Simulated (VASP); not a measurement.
**LaTl: single point with PBEsol**

The system is LaTl.

```xyz
2
Lattice="3.9360 0.0000 0.0000 0.0000 3.9360 0.0000 0.0000 0.0000 3.9360" Properties=species:S:1:pos:R:3 pbc="T T T"
La    0.0000    0.0000    0.0000
Tl    1.9680    1.9680    1.9680
```

```json
{
 "Program": "VASP 6.6.1",
 "Task": "single point",
 "Functional": "PBEsol",
 "Potentials or basis": "VASP PAW PBE potentials, release 64 (La, Tl_d)",
 "Cutoff": "500 eV",
 "k mesh": "4 × 4 × 4",
 "Occupations": "gaussian, width 0.02 eV",
 "Spin": "no spin polarisation",
 "Dipole correction": "no",
 "Further INCAR settings": "ALGO = Normal; EDIFF = 1e-06; NBANDS = 19"
}
```

The pressure is -0.7 GPa and the band gap on the k mesh is zero (bands 12 and 13 overlap by 2.40 eV).

Levels at points of the mesh, in eV from the Fermi level:
```
           k point  band 9  band 10  band 11  band 12  band 13  band 14  band 15  band 16
(0.00, 0.00, 0.00)  -11.16    -7.96    -0.24    -0.24     1.55     1.55     1.55     1.85
(0.50, 0.00, 0.00)  -11.08    -6.01    -3.08    -0.01     0.60     0.60     1.67     1.79
(0.50, 0.50, 0.00)  -10.98    -6.26    -0.39    -0.39     0.27     1.60     1.80     1.80
(0.50, 0.50, 0.50)  -10.98    -4.66    -2.40    -2.40    -2.40     1.87     1.87     1.87
```

Run time: 30 s on 1 thread of Intel Xeon 8259CL (shared host), peak memory 0.18 GiB.

Caveat: the k points lie up to 0.40 Å⁻¹ apart, too coarse for converged energies and pressures of a metal; the PAW data sets were made with another functional, which shifts forces and pressure a little; spin-orbit coupling is left out, which moves the levels of the heavy elements.
